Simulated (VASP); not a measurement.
# BaSb12Ru4 (Im-3) in VASP: notebook, part 2 of 2

VASP 6.6.1.

## (3) Relaxation of cell and atoms, PBEsol

This run uses another cell than the first one, of 24.28 Å³/atom.

INCAR

```
SYSTEM = BaSb12Ru4
PREC     = Accurate       ! precision mode
ENCUT    = 600            ! plane-wave cutoff, eV
EDIFF    = 1E-6           ! SCF threshold, eV
ISMEAR   = -1             ! smearing method
SIGMA    = 0.05           ! smearing width, eV
LREAL    = Auto         
LASPH    = .True.         ! aspherical terms in the spheres
NELM     = 60             ! most SCF steps
ALGO     = Normal         ! electronic algorithm
ISIF     = 3              ! what is computed and relaxed
LWAVE    = .False.        ! write WAVECAR
LCHARG   = .False.        ! write CHGCAR
GGA      = PS             ! functional
IBRION   = 2              ! ionic algorithm
NSW      = 70             ! ionic steps
EDIFFG   = -0.02          ! ionic threshold
```

KPOINTS

```
regular mesh
0
Gamma
  3 3 3
  0 0 0
```

POSCAR

```
BaSb12Ru4
1.0
   -4.6903809774      4.6903809774      4.6903809774
    4.6903809774     -4.6903809774      4.6903809774
    4.6903809774      4.6903809774     -4.6903809774
Ba Sb Ru
1 12 4
Direct
    0.0000000000      0.0000000000      0.0000000000
    0.1599114900      0.6555209000      0.8154323900
    0.1599114900      0.3444791000      0.5043905900
    0.8154323900      0.1599114900      0.6555209000
    0.6555209000      0.4956094100      0.8400885100
    0.4956094100      0.8400885100      0.6555209000
    0.3444791000      0.1845676100      0.8400885100
    0.5043905900      0.1599114900      0.3444791000
    0.3444791000      0.5043905900      0.1599114900
    0.6555209000      0.8154323900      0.1599114900
    0.1845676100      0.8400885100      0.3444791000
    0.8400885100      0.6555209000      0.4956094100
    0.8400885100      0.3444791000      0.1845676100
    0.0000000000      0.0000000000      0.5000000000
    0.5000000000      0.0000000000      0.0000000000
    0.0000000000      0.5000000000      0.0000000000
    0.5000000000      0.5000000000      0.5000000000
```

Potentials or basis: VASP PAW PBE potentials, release 64 (Ba_sv, Sb, Ru_pv).

Launch:

```sh
> cat potpaw_PBE.64/Ba_sv/POTCAR potpaw_PBE.64/Sb/POTCAR potpaw_PBE.64/Ru_pv/POTCAR > POTCAR
> mpirun -np 1 vasp_std > vasp.out
```

OUTCAR:

```text
SYSTEM = BaSb12Ru4
   PREC = Accurate
   ENCUT = 600
   EDIFF = 1E-6
   ISMEAR = -1
   LREAL = Auto
   LASPH = .True.
   NELM = 60
   ISIF = 3
   GGA = PS
   IBRION = 2
   NSW = 70
   EDIFFG = -0.02

 ion  position               nearest neighbor table
   1  0.000  0.000  0.000-   2 3.56  13 3.56   3 3.56   8 3.56   4 3.56   7 3.56  10 3.56  11 3.56
                             9 3.56  12 3.56   5 3.56   6 3.56
   2  0.160  0.656  0.815-  15 2.65  16 2.65   3 2.92  12 3.00   6 3.51   9 3.51  10 3.51   4 3.51
                             1 3.56
   3  0.160  0.344  0.504-  14 2.65  17 2.65   2 2.92  13 3.00   7 3.51   4 3.51   5 3.51   6 3.51
                             1 3.56
   4  0.815  0.160  0.656-  14 2.65  16 2.65   8 2.92   6 3.00   3 3.51   5 3.51  10 3.51   2 3.51
                             1 3.56
   5  0.656  0.496  0.840-  16 2.65  17 2.65   7 2.92  10 3.00   4 3.51  13 3.51   3 3.51   8 3.51
                             1 3.56
   6  0.496  0.840  0.656-  15 2.65  17 2.65  11 2.92   4 3.00   2 3.51   3 3.51   7 3.51   9 3.51
                             1 3.56
   7  0.344  0.185  0.840-  14 2.65  15 2.65   5 2.92   9 3.00   6 3.51   3 3.51  11 3.51  13 3.51
                             1 3.56
   8  0.504  0.160  0.344-  15 2.65  17 2.65   4 2.92  11 3.00  13 3.51  10 3.51   5 3.51  12 3.51
                             1 3.56
   9  0.344  0.504  0.160-  16 2.65  17 2.65  10 2.92   7 3.00  11 3.51  12 3.51   2 3.51   6 3.51
                             1 3.56
  10  0.656  0.815  0.160-  14 2.65  15 2.65   9 2.92   5 3.00   8 3.51  12 3.51   4 3.51   2 3.51
                             1 3.56
  11  0.185  0.840  0.344-  14 2.65  16 2.65   6 2.92   8 3.00   9 3.51  12 3.51   7 3.51  13 3.51
                             1 3.56
  12  0.840  0.656  0.496-  14 2.65  17 2.65  13 2.92   2 3.00  11 3.51   8 3.51   9 3.51  10 3.51
                             1 3.56
  13  0.840  0.344  0.185-  15 2.65  16 2.65  12 2.92   3 3.00   8 3.51   5 3.51  11 3.51   7 3.51
                             1 3.56
  14  0.000  0.000  0.500-   3 2.65   4 2.65   7 2.65  10 2.65  11 2.65  12 2.65
  15  0.500  0.000  0.000-   2 2.65   6 2.65   7 2.65   8 2.65  10 2.65  13 2.65
  16  0.000  0.500  0.000-   2 2.65   4 2.65   5 2.65   9 2.65  11 2.65  13 2.65
  17  0.500  0.500  0.500-   3 2.65   5 2.65   6 2.65   8 2.65   9 2.65  12 2.65

  LATTYP: Found a body centered cubic cell.
 ALAT       =     9.3807619548

  Lattice vectors:

 A1 = (  -4.6903809774,   4.6903809774,   4.6903809774)
 A2 = (   4.6903809774,  -4.6903809774,   4.6903809774)
 A3 = (   4.6903809774,   4.6903809774,  -4.6903809774)

Analysis of symmetry for initial positions (statically):
=====================================================================
 Subroutine PRICEL returns:
 Original cell was already a primitive cell.

 Routine SETGRP: Setting up the symmetry group for a
 body centered cubic supercell.

 Subroutine GETGRP returns: Found 24 space group operations
 (whereof 24 operations were pure point group operations)
 out of a pool of 48 trial point group operations.

The static configuration has the point symmetry T_h .

Analysis of symmetry for dynamics (positions and initial velocities):
=====================================================================
 Subroutine PRICEL returns:
 Original cell was already a primitive cell.

 Routine SETGRP: Setting up the symmetry group for a
 body centered cubic supercell.

 Subroutine GETGRP returns: Found 24 space group operations
 (whereof 24 operations were pure point group operations)
 out of a pool of 48 trial point group operations.

The dynamic configuration has the point symmetry T_h .

 Subroutine INISYM returns: Found 24 space group operations
 (whereof 24 operations are pure point group operations),
 and found     1 'primitive' translations

----------------------------------------------------------------------------------------

                                     Primitive cell

  volume of cell :     412.7474
[... 71 lines left out ...]

 Found      4 irreducible k-points:

 Following reciprocal coordinates:
            Coordinates               Weight
  0.000000  0.000000  0.000000      1.000000
  0.333333  0.000000  0.000000     12.000000
  0.333333  0.333333  0.000000      8.000000
 -0.333333  0.333333  0.333333      6.000000
   k-points           NKPTS =      4   k-points in BZ     NKDIM =      4   number of bands    NBANDS=     75
   number of dos      NEDOS =    301   number of ions     NIONS =     17
   total plane-waves  NPLWV = 343000
   dimension x,y,z NGX =    70 NGY =   70 NGZ =   70
   dimension x,y,z NGXF=   140 NGYF=  140 NGZF=  140
   ions per type =               1  12   4
   NGX,Y,Z   is equivalent  to a cutoff of  14.32, 14.32, 14.32 a.u.
   NGXF,Y,Z  is equivalent  to a cutoff of  28.65, 28.65, 28.65 a.u.
 SYSTEM =  BaSb12Ru4
   PREC   = accura    normal or accurate (medium, high low for compatibility)
   ISTART =      0    job   : 0-new  1-cont  2-samecut
   ICHARG =      2    charge: 1-file 2-atom 10-const
   ISPIN  =      1    spin polarized calculation?
   LNONCOLLINEAR =      F non collinear calculations
   LSORBIT =      F    spin-orbit coupling
   LASPH  =      T    aspherical Exc in radial PAW
   ENCUT  =  600.0 eV  44.10 Ry    6.64 a.u.  16.23 16.23 16.23*2*pi/ulx,y,z
   NELM   =     60;   NELMIN=  2; NELMDL= -5     # of ELM steps
   EDIFF  = 0.1E-05   stopping-criterion for ELM
   LREAL  =      T    real-space projection
   EDIFFG = -.2E-01   stopping-criterion for IOM
   NSW    =     70    number of steps for IOM
   IBRION =      2    ionic relax: 0-MD 1-quasi-New 2-CG
   NFREE  =      1    steps in history (QN), initial steepest desc. (CG)
   ISIF   =      3    stress and relaxation
   ISYM   =      2    0-nonsym 1-usesym 2-fastsym
   POTIM  = 0.5000    time-step for ionic-motion
   TEBEG  =    0.0;   TEEND  =   0.0 temperature during run
   PSTRESS=    0.0 pullay stress
   NELECT =     126.0000    total number of electrons
   NUPDOWN=      -1.0000    fix difference up-down
   EMIN   =  10.00;   EMAX   =-10.00  energy-range for DOS
   EFERMI =   0.00;   METHOD = LEGACY
   ISMEAR =    -1;   SIGMA  =   0.05  broadening in eV -4-tet -1-fermi 0-gaus
   EFERMI_NEDOS =   21; number of points for ismear=-14 and -15
   IALGO  =     38    algorithm
   IMIX   =      4    mixing-type and parameters
     AMIX     =   0.40;   BMIX     =  1.00
     AMIX_MAG =   1.60;   BMIX_MAG =  1.00
  volume/ion in A,a.u.               =      24.28       163.84
  Fermi-wavevector in a.u.,A,eV,Ry     =   1.102310  2.083063 16.532253  1.215086
  Thomas-Fermi vector in A             =   2.238750
   LORBIT       =      0    0 simple, 1 ext, 2 COOP (PROOUT), +10 PAW based schemes
   GGA     = PS    functional components
   LHFCALC =     F    Hartree Fock is set to
   AEXX    =    0.0000 exact exchange contribution
   IVDW    =     0    specifies the selected vdW correction
   LEPSILON=     F    determine dielectric tensor
   LRPA    =     F    only Hartree local field effects (RPA)
 conjugate gradient relaxation of ions
 non-spin polarized calculation
  energy-cutoff  :      600.00
  volume of cell :      412.75
 maximum number of plane-waves:     13811
 NGX is ok and might be reduce to    70
   NGX = 33   NGY = 33   NGZ = 33

--------------------------------------- Ionic step        1  -------------------------------------------

 number of electron     126.0000016 magnetization

 Free energy of the ion-electron system (eV)
  ---------------------------------------------------
  ext. energy  EPLUGINS =         0.00000000
  ---------------------------------------------------
  free energy    TOTEN  =      -103.41461375 eV

  energy without entropy =     -103.30548321  energy(sigma->0) =     -103.36004848

------------------------ aborting loop because EDIFF is reached ----------------------------------------

  FORCE on cell =-STRESS in cart. coord.  units (eV):
  Direction    XX          YY          ZZ          XY          YZ          ZX
  --------------------------------------------------------------------------------------
  -------------------------------------------------------------------------------------
  Total       -5.9514249     -5.9514249     -5.9514249     -0.0000000      0.0000000      0.0000000
  in kB      -23.1018728    -23.1018728    -23.1018728     -0.0000000      0.0000000      0.0000000
  external PRESSURE =     -23.1018728 kB  Pullay stress =       0.0000000 kB
[... 242 lines left out ...]
--------------------------------------- Ionic step        6  -------------------------------------------

 number of electron     126.0000009 magnetization

 Free energy of the ion-electron system (eV)
  ---------------------------------------------------
  ext. energy  EPLUGINS =         0.00000000
  ---------------------------------------------------
  free energy    TOTEN  =      -103.49455034 eV

  energy without entropy =     -103.38023440  energy(sigma->0) =     -103.43739237

 E-fermi :   8.0076     XC(G=0): -10.7912

 val. band max:        7.9488744299   @ k =  -0.3333   0.3333   0.3333
 cond. band min:       8.0548246273   @ k =   0.3333   0.0000   0.0000
 fundamental gap:      0.1059501974
 Fermi energy:         8.0076277603

 k-point     1 :       0.0000    0.0000    0.0000
  band No.  band energies     occupation
      1     -33.7026      2.00000
      2     -33.7026      2.00000
      3     -33.7026      2.00000
      4     -33.7006      2.00000
      5     -33.7006      2.00000
      6     -33.7006      2.00000
[... 345 lines left out ...]
  FREE ENERGIE OF THE ION-ELECTRON SYSTEM (eV)
  ---------------------------------------------------
  free  energy   TOTEN  =      -103.4945503415 eV

  energy  without entropy=     -103.3802344021  energy(sigma->0) =     -103.43739237

 reached required accuracy - stopping structural energy minimisation
```

It took 15 min on 1 thread of AMD EPYC 9R45 (Zen 5), shared host; peak memory 0.79 GiB.

What came out:

```
Free energy                           : -103.4946 eV
Relaxed volume                        : 23.75 Å³/atom
Relaxed cell                          : a = 8.065 Å, b = 8.065 Å, c = 8.065 Å, α = 109.47°, β = 109.47°, γ = 109.47°
Space group after relaxing (to 0.1 Å) : Im-3 (No. 204)
Energy gained by relaxing             : 4.7 meV/atom
Ionic steps                           : 6
Pressure after relaxing               : 0.0 GPa
Largest force after relaxing          : 0.015 eV/Å
Band gap on the k mesh                : zero (bands 63 and 64 overlap by 0.25 eV)
```

Forces on the atoms (eV/Å):
```
Ba   0.000  0.000  0.000
Sb   0.015 -0.004  0.000
Sb  -0.015 -0.004  0.000
Sb   0.000  0.015 -0.004
Sb   0.004  0.000  0.015
Sb   0.000  0.015  0.004
Sb   0.004  0.000 -0.015
Sb   0.000 -0.015 -0.004
Sb  -0.004  0.000 -0.015
Sb  -0.004  0.000  0.015
Sb   0.000 -0.015  0.004
Sb   0.015  0.004  0.000
Sb  -0.015  0.004  0.000
Ru   0.000  0.000  0.000
Ru   0.000  0.000  0.000
Ru   0.000  0.000  0.000
Ru   0.000  0.000  0.000
```

Step by step:
| step | energy change (eV) | largest force (eV/Å) | pressure (GPa) | volume (Å³) |
| --- | --- | --- | --- | --- |
| 1 | 0.0000 | 0.1782 | -2.31 | 412.75 |
| 2 | 0.0342 | 0.0494 | 3.32 | 392.19 |
| 3 | -0.0749 | 0.1006 | 0.10 | 403.17 |
| 4 | -0.0749 | 0.1055 | 0.04 | 403.36 |
| 5 | -0.0789 | 0.0457 | 0.02 | 403.63 |
| 6 | -0.0799 | 0.0152 | -0.04 | 403.82 |

Final structure:
```cif
data_structure
_symmetry_space_group_name_H-M 'P 1'
_symmetry_Int_Tables_number 1
_cell_length_a 8.0650
_cell_length_b 8.0650
_cell_length_c 8.0650
_cell_angle_alpha 109.471
_cell_angle_beta 109.471
_cell_angle_gamma 109.471
_cell_volume 403.82
loop_
_atom_site_label
_atom_site_type_symbol
_atom_site_fract_x
_atom_site_fract_y
_atom_site_fract_z
_atom_site_occupancy
Ba1 Ba 0.00000 0.00000 0.00000 1
Sb1 Sb 0.16042 0.65667 0.81709 1
Sb2 Sb 0.16042 0.34333 0.50374 1
Sb3 Sb 0.81709 0.16042 0.65667 1
Sb4 Sb 0.65667 0.49626 0.83958 1
Sb5 Sb 0.49626 0.83958 0.65667 1
Sb6 Sb 0.34333 0.18291 0.83958 1
Sb7 Sb 0.50374 0.16042 0.34333 1
Sb8 Sb 0.34333 0.50374 0.16042 1
Sb9 Sb 0.65667 0.81709 0.16042 1
Sb10 Sb 0.18291 0.83958 0.34333 1
Sb11 Sb 0.83958 0.65667 0.49626 1
Sb12 Sb 0.83958 0.34333 0.18291 1
Ru1 Ru 0.00000 0.00000 0.50000 1
Ru2 Ru 0.50000 0.00000 0.00000 1
Ru3 Ru 0.00000 0.50000 0.00000 1
Ru4 Ru 0.50000 0.50000 0.50000 1
```

Levels at points of the mesh, in eV from the Fermi level:
```
           k point  band 61  band 62  band 63  band 64  band 65  band 66
(0.00, 0.00, 0.00)    -0.23    -0.23     0.19     1.08     1.49     1.49
```

Caveat: the PAW data sets were made with another functional, which shifts forces and pressure a little; spin-orbit coupling is left out, which moves the levels of the heavy elements.

The gap in the log of VASP goes by the Fermi energy; the results here count the filled bands.